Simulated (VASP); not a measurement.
# LaSi3Ir: cell size against the level of theory, part 2 of 3

How close do the usual functionals, with and without dispersion, come to the cell of LaSi3Ir? The start is a cell from a database of measured crystal structures.

VASP 6.6.1, plane waves and PAW; the level of theory is named at each step.

Still holding for the runs below: The k-mesh is coarse for a metal.

So far. Step 2 (Relaxation with PBEsol): It ends with a largest force of 0.005 eV/Å and a pressure of -0.02 GPa. The volume lies -1.2 % from that of the database's start, which holds the thermal and zero-point expansion of its experiment. The conventional cell has a = 4.254 and c = 9.821 Å.

## (3) Relaxation with LDA

This step: LDA; plane waves and PAW (La, Si, Ir) (VASP 6.6.1).

LDA, the lowest rung, knows the local density alone.

The input, INCAR:

```
SYSTEM = LaSi3Ir
PREC = Accurate
ENCUT = 520
EDIFF = 1E-06
NELM = 100
ISMEAR = -1
SIGMA = 0.05
LREAL = .FALSE.
ALGO = Normal
GGA = CA
NBANDS = 22
LASPH = .TRUE.
LORBIT = 11
LWAVE = .FALSE.
LCHARG = .FALSE.
KPAR = 2
IBRION = 2
NSW = 60
ISIF = 3
EDIFFG = -0.01
```

The input, POSCAR:

```
LaSi3Ir
1.0
    0.0000000000     -4.2780000000      0.0000000000
   -4.2780000000      0.0000000000      0.0000000000
    2.1390000000     -2.1390000000     -4.9150000000
La Si Ir
1 3 1
Direct
    0.0000000000      0.0000000000      0.0000000000
    0.7615000000      0.7385000000      0.4770000000
    0.2615000000      0.2385000000      0.4770000000
    0.4112000000      0.5888000000      0.1776000000
    0.6553000000      0.3447000000      0.6894000000
```

The input, KPOINTS:

```
Automatic mesh
0
Gamma
6 6 6
0 0 0
```

The projector-augmented-wave data sets are La, Si and Ir (PBE family, release 64).

Started as:

```sh
$ mpirun -np 2 vasp_std
```

The program printed:

```text
[banner, memory and clock lines left out]
running    2 mpi-ranks, on    1 nodes
 distrk:  each k-point on    1 cores,    2 groups
 distr:  one band on    1 cores,    1 groups

 POSCAR found type information on POSCAR LaSiIr
 POSCAR found :  3 types and       5 ions
 [... a notice as in an earlier step ...]

 LDA part: xc-table for (Slater(with rela. corr.)+CA(PZ))
 , standard interpolation
 POSCAR, INCAR and KPOINTS ok, starting setup
 FFT: planning ... GRIDC
 FFT: planning ... GRID_SOFT
 FFT: planning ... GRID
 WAVECAR not read
 entering main loop
       N       E                     dE             d eps       ncg     rms          rms(c)
DAV:   1     0.231305539798E+03    0.23131E+03   -0.12243E+04  1344   0.184E+03
DAV:   2     0.132418971127E+02   -0.21806E+03   -0.19223E+03  1512   0.308E+02
DAV:   3    -0.359561180743E+02   -0.49198E+02   -0.45728E+02  1946   0.135E+02
DAV:   4    -0.393718600692E+02   -0.34157E+01   -0.32931E+01  2440   0.397E+01
DAV:   5    -0.395197964359E+02   -0.14794E+00   -0.14573E+00  2000   0.772E+00    0.172E+01
DAV:   6    -0.388108853422E+02    0.70891E+00   -0.14255E+01  2256   0.293E+01    0.412E+00
DAV:   7    -0.383342105117E+02    0.47667E+00   -0.46422E+00  2296   0.192E+01    0.424E+00
DAV:   8    -0.382653463453E+02    0.68864E-01   -0.37916E-01  2120   0.453E+00    0.904E-01
DAV:   9    -0.382543481440E+02    0.10998E-01   -0.13202E-01  2304   0.304E+00    0.491E-01
DAV:  10    -0.382517363178E+02    0.26118E-02   -0.12957E-02  1984   0.984E-01    0.105E-01
DAV:  11    -0.382517856746E+02   -0.49357E-04   -0.14274E-03  2194   0.254E-01    0.618E-02
DAV:  12    -0.382517885188E+02   -0.28443E-05   -0.10445E-04  2152   0.744E-02    0.159E-02
DAV:  13    -0.382517884823E+02    0.36583E-07   -0.75001E-06  1994   0.204E-02
   1 F= -.38251788E+02 E0= -.38243367E+02  d E =-.382518E+02
 curvature:   0.00 expect dE= 0.000E+00 dE for cont linesearch  0.000E+00
 trial: gam= 0.00000 g(F)=  0.105E-01 g(S)=  0.892E-01 ort = 0.000E+00 (trialstep = 0.100E+01)
 search vector abs. value=  0.996E-01
 bond charge predicted
       N       E                     dE             d eps       ncg     rms          rms(c)
DAV:   1    -0.386317818367E+02   -0.37999E+00   -0.12821E+01  1746   0.371E+01    0.705E+00
DAV:   2    -0.383263637225E+02    0.30542E+00   -0.23434E+00  2018   0.202E+01    0.227E+00
DAV:   3    -0.382557687019E+02    0.70595E-01   -0.34375E-01  2200   0.708E+00    0.796E-01
DAV:   4    -0.382410663083E+02    0.14702E-01   -0.92095E-02  2280   0.227E+00    0.293E-01
DAV:   5    -0.382410582747E+02    0.80337E-05   -0.25488E-02  2416   0.161E+00    0.412E-01
DAV:   6    -0.382402057205E+02    0.85255E-03   -0.85214E-03  2216   0.864E-01    0.831E-02
DAV:   7    -0.382402958503E+02   -0.90130E-04   -0.91689E-04  2312   0.200E-01    0.635E-02
DAV:   8    -0.382402865342E+02    0.93162E-05   -0.24217E-04  2360   0.125E-01    0.201E-02
DAV:   9    -0.382402871422E+02   -0.60802E-06   -0.55665E-05  2418   0.591E-02    0.101E-02
DAV:  10    -0.382402857680E+02    0.13742E-05   -0.40073E-06  1584   0.194E-02    0.492E-03
DAV:  11    -0.382402853164E+02    0.45154E-06   -0.37241E-06  1612   0.157E-02
   2 F= -.38240285E+02 E0= -.38232450E+02  d E =0.115032E-01
[... from here on, the cycles between the ionic steps are left out ...]
   3 F= -.38274776E+02 E0= -.38266545E+02  d E =-.229873E-01
   4 F= -.38277480E+02 E0= -.38269282E+02  d E =-.270443E-02
   5 F= -.38277482E+02 E0= -.38269285E+02  d E =-.270653E-02
   6 F= -.38278032E+02 E0= -.38269898E+02  d E =-.549441E-03
   7 F= -.38278057E+02 E0= -.38269938E+02  d E =-.574326E-03
   8 F= -.38278092E+02 E0= -.38269976E+02  d E =-.358261E-04
   9 F= -.38278099E+02 E0= -.38269986E+02  d E =-.421379E-04
  10 F= -.38278114E+02 E0= -.38269996E+02  d E =-.148894E-04
 trial-energy change:   -0.000015  1 .order   -0.000016   -0.000019   -0.000013
 step:   0.6771(harm=  0.6771)  dis= 0.00152  next Energy=   -38.278128 (dE=-0.289E-04)
 bond charge predicted
       N       E                     dE             d eps       ncg     rms          rms(c)
DAV:   1    -0.382781486125E+02   -0.34597E-04   -0.43083E-03  2014   0.578E-01    0.449E-02
DAV:   2    -0.382781289653E+02    0.19647E-04   -0.36447E-04  1954   0.178E-01    0.174E-02
DAV:   3    -0.382781242091E+02    0.47562E-05   -0.44160E-05  2368   0.738E-02    0.717E-03
DAV:   4    -0.382781231489E+02    0.10601E-05   -0.51119E-06  1888   0.187E-02    0.310E-03
DAV:   5    -0.382781231054E+02    0.43540E-07   -0.63383E-07  1110   0.898E-03
  11 F= -.38278123E+02 E0= -.38269997E+02  d E =-.243298E-04
 curvature:  -1.16 expect dE=-0.124E-04 dE for cont linesearch -0.198E-06
 trial: gam=-0.13882 g(F)=  0.399E-05 g(S)=  0.667E-05 ort =-0.705E-05 (trialstep = 0.315E+00)
 search vector abs. value=  0.182E-04
 reached required accuracy - stopping structural energy minimisation
```

It took 3.2 min on 2 MPI ranks of Intel Xeon Platinum 8488C (Sapphire Rapids), shared host; peak memory 0.46 GiB.

OUTCAR, selected parts (step 3):

```text
The static configuration has the point symmetry C_4v.

 Found     30 irreducible k-points:

   NELECT =      32.0000    total number of electrons

 E-fermi :   9.6916

 k-point     1 :       0.0000    0.0000    0.0000
  band No.  band energies     occupation
    ...
     13       6.7863      2.00000
     14       7.9192      2.00000
     15       7.9192      2.00000
     16       9.7305      0.62968
     17       9.7305      0.62968
     18      10.8826      0.00000
     19      11.5847      0.00000
     20      11.8354      0.00000
     21      11.9740      0.00000
     22      11.9740      0.00000

 k-point     2 :       0.1667    0.0000    0.0000
  band No.  band energies     occupation
    ...
     13       6.8699      2.00000
     14       7.9848      2.00000
     15       8.1008      2.00000
     16       8.9398      2.00000
     17       9.2248      1.99982
     18      10.9205      0.00000
     19      11.6866      0.00000
     20      11.9082      0.00000
     21      11.9924      0.00000
     22      12.0358      0.00000

  Total        0.0153688      0.0153688      0.0147947      0.0000000      0.0000000      0.0000000
  in kB        0.2801919      0.2801919      0.2697258      0.0000000      0.0000000      0.0000000
  external PRESSURE =       0.2767032 kB  Pullay stress =       0.0000000 kB

  energy-cutoff  :      520.00
  volume of cell :       87.88
      direct lattice vectors                 reciprocal lattice vectors
     0.000000000 -4.239444870  0.000000000    -0.000000000 -0.235879940  0.102257047
    -4.239444870  0.000000000 -0.000000000    -0.235879940  0.000000000 -0.102257047
     2.119722435 -2.119722435 -4.889638561     0.000000000  0.000000000 -0.204514094

 POSITION                                       TOTAL-FORCE (eV/Angst)
 -----------------------------------------------------------------------------------
      0.00000     -4.23944     -0.01284        -0.000000      0.000000      0.001996
     -2.11972     -4.23944     -2.32343        -0.000000     -0.000000      0.002053
     -0.00000     -2.11972     -2.32343         0.000000      0.000000      0.002053
     -2.11972     -2.11972     -0.85484         0.000000     -0.000000     -0.008131
     -0.00000     -4.23944     -3.38950        -0.000000      0.000000      0.002030
 -----------------------------------------------------------------------------------
    total drift:                               -0.000004      0.000004     -0.000132

  FREE ENERGIE OF THE ION-ELECTRON SYSTEM (eV)
  ---------------------------------------------------
  free  energy   TOTEN  =       -38.2781231054 eV

  energy  without entropy=      -38.2618701879  energy(sigma->0) =      -38.26999665

 total charge
# of ion       s       p       d       f       tot
--------------------------------------------------
    1        2.040   5.618   0.792   0.188   8.638
    2        0.771   0.848   0.000   0.000   1.619
    3        0.771   0.848   0.000   0.000   1.619
    4        0.772   0.887   0.000   0.000   1.659
    5        0.729   0.784   7.297   0.000   8.810
--------------------------------------------------
tot          5.083   8.985   8.089   0.188  22.344

[... 8 parts as in an earlier step ...]

[... 5 further parts left out ...]
```

The PAW data sets were made with PBE, though LDA sets exist; this is a small mismatch.

Step by step:

```
step  energy less that of the first step (eV)  largest force (eV/Å)  pressure (GPa)  volume (Å³)
   1                                   0.0000                0.3092           -3.11        89.95
   2                                   0.0115                0.2624            4.64        85.48
   3                                  -0.0230                0.2617            0.18        87.90
   4                                  -0.0257                0.0355           -0.04        87.94
   5                                  -0.0257                0.0349           -0.05        87.94
   6                                  -0.0262                0.0223           -0.03        87.89
   7                                  -0.0263                0.0240           -0.02        87.87
   8                                  -0.0263                0.0148            0.03        87.85
   9                                  -0.0263                0.0085            0.10        87.82
  10                                  -0.0263                0.0040            0.09        87.84
  11                                  -0.0263                0.0081            0.03        87.88
```

```
conventional cell, symmetrised  before  after  change
                         a (Å)   4.278  4.239  -0.9 %
                         b (Å)   4.278  4.239  -0.9 %
                         c (Å)   9.830  9.779  -0.5 %
              volume (Å³/atom)   17.99  17.58  -2.3 %
```

The atoms that moved most (Å, as changes of fractional coordinates times the final cell):

| atom | dx | dy | dz | length |
| --- | --- | --- | --- | --- |
| Ir5 | 0.000 | 0.000 | -0.019 | 0.019 |
| Si4 | 0.000 | 0.000 | 0.014 | 0.014 |
| La1 | 0.000 | 0.000 | -0.013 | 0.013 |
| Si2 | 0.000 | 0.000 | 0.009 | 0.009 |
| Si3 | 0.000 | 0.000 | 0.009 | 0.009 |

Final coordinates:

```cif
data_structure
_symmetry_space_group_name_H-M 'P 1'
_symmetry_Int_Tables_number 1
_cell_length_a 4.2394
_cell_length_b 4.2394
_cell_length_c 5.7354
_cell_angle_alpha 111.690
_cell_angle_beta 68.310
_cell_angle_gamma 90.000
_cell_volume 87.88
loop_
_atom_site_label
_atom_site_type_symbol
_atom_site_fract_x
_atom_site_fract_y
_atom_site_fract_z
_atom_site_occupancy
La1 La 0.99869 0.00131 0.00263 1
Si2 Si 0.76241 0.73759 0.47517 1
Si3 Si 0.26241 0.23759 0.47517 1
Si4 Si 0.41259 0.58741 0.17483 1
Ir5 Ir 0.65340 0.34660 0.69320 1
```

Numbers from this step:

| Property | Result |
| --- | --- |
| free energy (TOTEN) | -38.28 eV |
| energy at zero smearing | -38.27 eV |
| Fermi energy | 9.692 eV |
| pressure | 0.02767 GPa |
| SCF cycles over all ionic steps | 71 |

It ends at 17.58 Å³/atom, -2.3 % from the start, with 0.03 GPa left. The conventional cell has a = 4.239 and c = 9.779 Å.

## (4) Relaxation with PBE

This step: PBE; plane waves and PAW (La, Si, Ir) (VASP 6.6.1).

PBE, the usual starting point, adds the gradient of the density.

Changes to INCAR since step 3:

```diff
@@ -9,3 +9,3 @@
 ALGO = Normal
-GGA = CA
+GGA = PE
 NBANDS = 22
```

POSCAR is that of step 3.

KPOINTS is that of step 3.

Started as:

```sh
$ mpirun -np 2 vasp_std
```

The program printed:

```text
[banner, memory and clock lines left out]
running    2 mpi-ranks, on    1 nodes
[...]
LDA part: xc-table for (Slater+PW92), standard interpolation
 POSCAR, INCAR and KPOINTS ok, starting setup
[...]
entering main loop
       N       E                     dE             d eps       ncg     rms          rms(c)
DAV:   1     0.236714041786E+03    0.23671E+03   -0.12252E+04  1344   0.184E+03
DAV:   2     0.173467945527E+02   -0.21937E+03   -0.19362E+03  1536   0.308E+02
DAV:   3    -0.319107540464E+02   -0.49258E+02   -0.45879E+02  1974   0.136E+02
DAV:   4    -0.351961274850E+02   -0.32854E+01   -0.31651E+01  2432   0.392E+01
[...]
DAV:  12    -0.342792359110E+02   -0.11341E-04   -0.10853E-04  2256   0.858E-02    0.248E-02
DAV:  13    -0.342792341543E+02    0.17567E-05   -0.11742E-05  2066   0.286E-02    0.997E-03
DAV:  14    -0.342792332081E+02    0.94628E-06   -0.16546E-06  1248   0.132E-02
   1 F= -.34279233E+02 E0= -.34270931E+02  d E =-.342792E+02
[... from here on, the cycles between the ionic steps are left out ...]
   2 F= -.34274947E+02 E0= -.34266206E+02  d E =0.428604E-02
   3 F= -.34293214E+02 E0= -.34284709E+02  d E =-.139804E-01
   4 F= -.34294347E+02 E0= -.34285876E+02  d E =-.113322E-02
   5 F= -.34294371E+02 E0= -.34285906E+02  d E =-.115730E-02
   6 F= -.34294727E+02 E0= -.34286326E+02  d E =-.356064E-03
   7 F= -.34294824E+02 E0= -.34286468E+02  d E =-.452668E-03
   8 F= -.34294895E+02 E0= -.34286548E+02  d E =-.712240E-04
   9 F= -.34294918E+02 E0= -.34286584E+02  d E =-.946098E-04
[...]
reached required accuracy - stopping structural energy minimisation
```

Run time: 3.5 min. Hardware: 2 MPI ranks; peak memory 0.51 GiB.

Parts of OUTCAR (step 4):

```text
  Total       -0.0309343     -0.0309343     -0.0349240      0.0000000      0.0000000      0.0000000
  in kB       -0.5423182     -0.5423182     -0.6122622      0.0000000      0.0000000      0.0000000
  external PRESSURE =      -0.5656329 kB  Pullay stress =       0.0000000 kB

 POSITION                                       TOTAL-FORCE (eV/Angst)
 -----------------------------------------------------------------------------------
      0.00000     -4.29628     -0.01526        -0.000000      0.000000     -0.003191
     -2.14814     -4.29628     -2.35365         0.000000     -0.000000     -0.001712
     -0.00000     -2.14814     -2.35365         0.000000     -0.000000     -0.001712
     -2.14814     -2.14814     -0.86594         0.000000     -0.000000      0.002106
     -0.00000     -4.29628     -3.42766         0.000000     -0.000000      0.004508
 -----------------------------------------------------------------------------------
    total drift:                               -0.000000      0.000000      0.000268

  FREE ENERGIE OF THE ION-ELECTRON SYSTEM (eV)
  ---------------------------------------------------
  free  energy   TOTEN  =       -34.2949181678 eV

  energy  without entropy=      -34.2782499410  energy(sigma->0) =      -34.28658405

[... 2 parts as in an earlier step ...]

[... 2 further parts left out ...]
[key lines of the parts left out:]
E-fermi :   9.4151
```

Step by step:

```csv
step,energy less that of the first step (eV),largest force (eV/Å),pressure (GPa),volume (Å³)
1,0.0000,0.4270,2.28,89.95
2,0.0043,0.2097,-2.85,93.33
3,-0.0140,0.1159,-0.21,91.50
4,-0.0151,0.0522,0.00,91.33
5,-0.0151,0.0478,0.03,91.30
6,-0.0155,0.0296,0.03,91.29
7,-0.0156,0.0248,0.03,91.29
8,-0.0157,0.0140,-0.01,91.34
9,-0.0157,0.0045,-0.06,91.39
```

```csv
"conventional cell, symmetrised",before,after,change
a (Å),4.278,4.296,+0.4 %
b (Å),4.278,4.296,+0.4 %
c (Å),9.830,9.902,+0.7 %
volume (Å³/atom),17.99,18.28,+1.6 %
```

The atoms that moved most (Å, as changes of fractional coordinates times the final cell):

```
atom     dx     dy      dz  length
 La1  0.000  0.000  -0.015   0.015
 Ir5  0.000  0.000  -0.014   0.014
 Si4  0.000  0.000   0.013   0.013
 Si2  0.000  0.000   0.008   0.008
 Si3  0.000  0.000   0.008   0.008
```

Final coordinates:

```xyz
5
Lattice="0.0000 -4.2963 0.0000 -4.2963 0.0000 0.0000 2.1481 -2.1481 -4.9512" Properties=species:S:1:pos:R:3 pbc="T T T"
La    0.0000    0.0000   -0.0153
Si   -2.1481   -4.2963   -2.3537
Si    0.0000   -2.1481   -2.3537
Si   -2.1481   -2.1481   -0.8659
Ir    0.0000   -4.2963   -3.4277
```

It ends at 18.28 Å³/atom, +1.6 % from the start, with -0.06 GPa left. The conventional cell has a = 4.296 and c = 9.902 Å.

## (5) Relaxation with r2SCAN

This step: r2SCAN; plane waves and PAW (La, Si, Ir) (VASP 6.6.1).

r2SCAN adds the kinetic-energy density, costs more than a GGA and is run with LASPH.

Changes to INCAR since step 4:

```diff
@@ -9,5 +9,5 @@
 ALGO = Normal
-GGA = PE
+METAGGA = R2SCAN
+LASPH = .TRUE.
 NBANDS = 22
-LASPH = .TRUE.
 LORBIT = 11
```

POSCAR is that of step 4.

KPOINTS is that of step 4.

Started as:

```sh
$ mpirun -np 2 vasp_std
```

The program printed:

```text
[banner, memory and clock lines left out]
running    2 mpi-ranks, on    1 nodes
[...]
[... a notice as in an earlier step ...]

 LDA part: xc-table for (None), standard interpolation
 POSCAR, INCAR and KPOINTS ok, starting setup
[...]
entering main loop
       N       E                     dE             d eps       ncg     rms          rms(c)
DAV:   1     0.164606447093E+03    0.16461E+03   -0.12703E+04  1344   0.190E+03
DAV:   2    -0.647880872044E+02   -0.22939E+03   -0.20305E+03  1512   0.318E+02
DAV:   3    -0.116944064373E+03   -0.52156E+02   -0.48954E+02  2006   0.143E+02
DAV:   4    -0.120373571474E+03   -0.34295E+01   -0.33051E+01  2440   0.418E+01
[...]
DAV:  14    -0.112924847187E+03    0.14414E-04   -0.37107E-05  2248   0.630E-02    0.976E-03
DAV:  15    -0.112924849832E+03   -0.26445E-05   -0.11710E-05  2224   0.269E-02    0.360E-03
DAV:  16    -0.112924849204E+03    0.62779E-06   -0.16989E-06  1376   0.137E-02
   1 F= -.11292485E+03 E0= -.11291752E+03  d E =-.112925E+03
[... from here on, the cycles between the ionic steps are left out ...]
   2 F= -.11292525E+03 E0= -.11291788E+03  d E =-.400787E-03
   3 F= -.11293077E+03 E0= -.11292342E+03  d E =-.591796E-02
   4 F= -.11293208E+03 E0= -.11292485E+03  d E =-.130867E-02
   5 F= -.11293208E+03 E0= -.11292487E+03  d E =-.131694E-02
   6 F= -.11293250E+03 E0= -.11292530E+03  d E =-.415320E-03
   7 F= -.11293259E+03 E0= -.11292538E+03  d E =-.505903E-03
   8 F= -.11293268E+03 E0= -.11292546E+03  d E =-.944408E-04
   9 F= -.11293269E+03 E0= -.11292546E+03  d E =-.104846E-03
[...]
reached required accuracy - stopping structural energy minimisation
```

The job ended after 11 min (2 MPI ranks; peak memory 0.55 GiB).

OUTCAR, selected parts (step 5):

```text
  Total       -0.0004635     -0.0004635     -0.0174819      0.0000000      0.0000000      0.0000000
  in kB       -0.0081902     -0.0081902     -0.3088929      0.0000000      0.0000000      0.0000000
  external PRESSURE =      -0.1084244 kB  Pullay stress =       0.0000000 kB

 POSITION                                       TOTAL-FORCE (eV/Angst)
 -----------------------------------------------------------------------------------
      0.00000     -4.28377     -0.01445        -0.000000      0.000000     -0.006637
     -2.14188     -4.28377     -2.35189         0.000000     -0.000000     -0.003952
     -0.00000     -2.14188     -2.35189         0.000000     -0.000000     -0.003952
     -2.14188     -2.14188     -0.86043        -0.000000      0.000000      0.006783
     -0.00000     -4.28377     -3.41941        -0.000000      0.000000      0.007758
 -----------------------------------------------------------------------------------
    total drift:                               -0.000033      0.000033      0.001603

  FREE ENERGIE OF THE ION-ELECTRON SYSTEM (eV)
  ---------------------------------------------------
  free  energy   TOTEN  =      -112.9326948507 eV

  energy  without entropy=     -112.9182340444  energy(sigma->0) =     -112.92546445

[... 2 parts as in an earlier step ...]

[... 2 further parts left out ...]
[key lines of the parts left out:]
E-fermi :   9.5576
```

Step by step:

```csv
step,energy less that of the first step (eV),largest force (eV/Å),pressure (GPa),volume (Å³)
1,0.0000,0.3625,1.21,89.95
2,-0.0004,0.1513,-1.72,91.73
3,-0.0059,0.1344,-0.30,90.85
4,-0.0072,0.0493,0.03,90.61
5,-0.0072,0.0454,0.06,90.59
6,-0.0077,0.0335,0.04,90.61
7,-0.0077,0.0288,0.02,90.63
8,-0.0078,0.0121,0.00,90.66
9,-0.0078,0.0078,-0.01,90.68
```

```csv
"conventional cell, symmetrised",before,after,change
a (Å),4.278,4.284,+0.1 %
b (Å),4.278,4.284,+0.1 %
c (Å),9.830,9.883,+0.5 %
volume (Å³/atom),17.99,18.14,+0.8 %
```

The atoms that moved most (Å, as changes of fractional coordinates times the final cell):

```csv
atom,dx,dy,dz,length
Si4,0.000,0.000,0.017,0.017
La1,0.000,0.000,-0.014,0.014
Ir5,0.000,0.000,-0.013,0.013
Si2,0.000,0.000,0.005,0.005
Si3,0.000,0.000,0.005,0.005
```

The relaxed structure:

```
La Si Ir
1.0
     0.00000   -4.28377    0.00000
    -4.28377    0.00000    0.00000
     2.14188   -2.14188   -4.94127
La Si Ir
1 3 1
Direct
  0.99854 0.00146 0.00292
  0.76202 0.73798 0.47597
  0.26202 0.23798 0.47597
  0.41293 0.58707 0.17413
  0.65399 0.34601 0.69201
```

It ends at 18.14 Å³/atom, +0.8 % from the start, with -0.01 GPa left. The conventional cell has a = 4.284 and c = 9.883 Å.

(Continued in part 3 of 3.)

[Lines on the potential files, build, host, timing and source positions are cut from VASP's logs without a mark.]

[Logs are printed without paths, hosts, clocks, repeated set-up lines and the standing remarks that a program may print on its own settings, such as how far it seeks lower states.]

[Hosts, paths, dates, database ids (printed as entryN), source tags and the programs' standing remarks are cut or masked in the printed files.]

[A measured line is paired with the nearest computed mode of its activity, which favours agreement.]

[In band tables of VASP the shares of atoms and orbitals are scaled to a sum of 1 inside the atoms' spheres.]
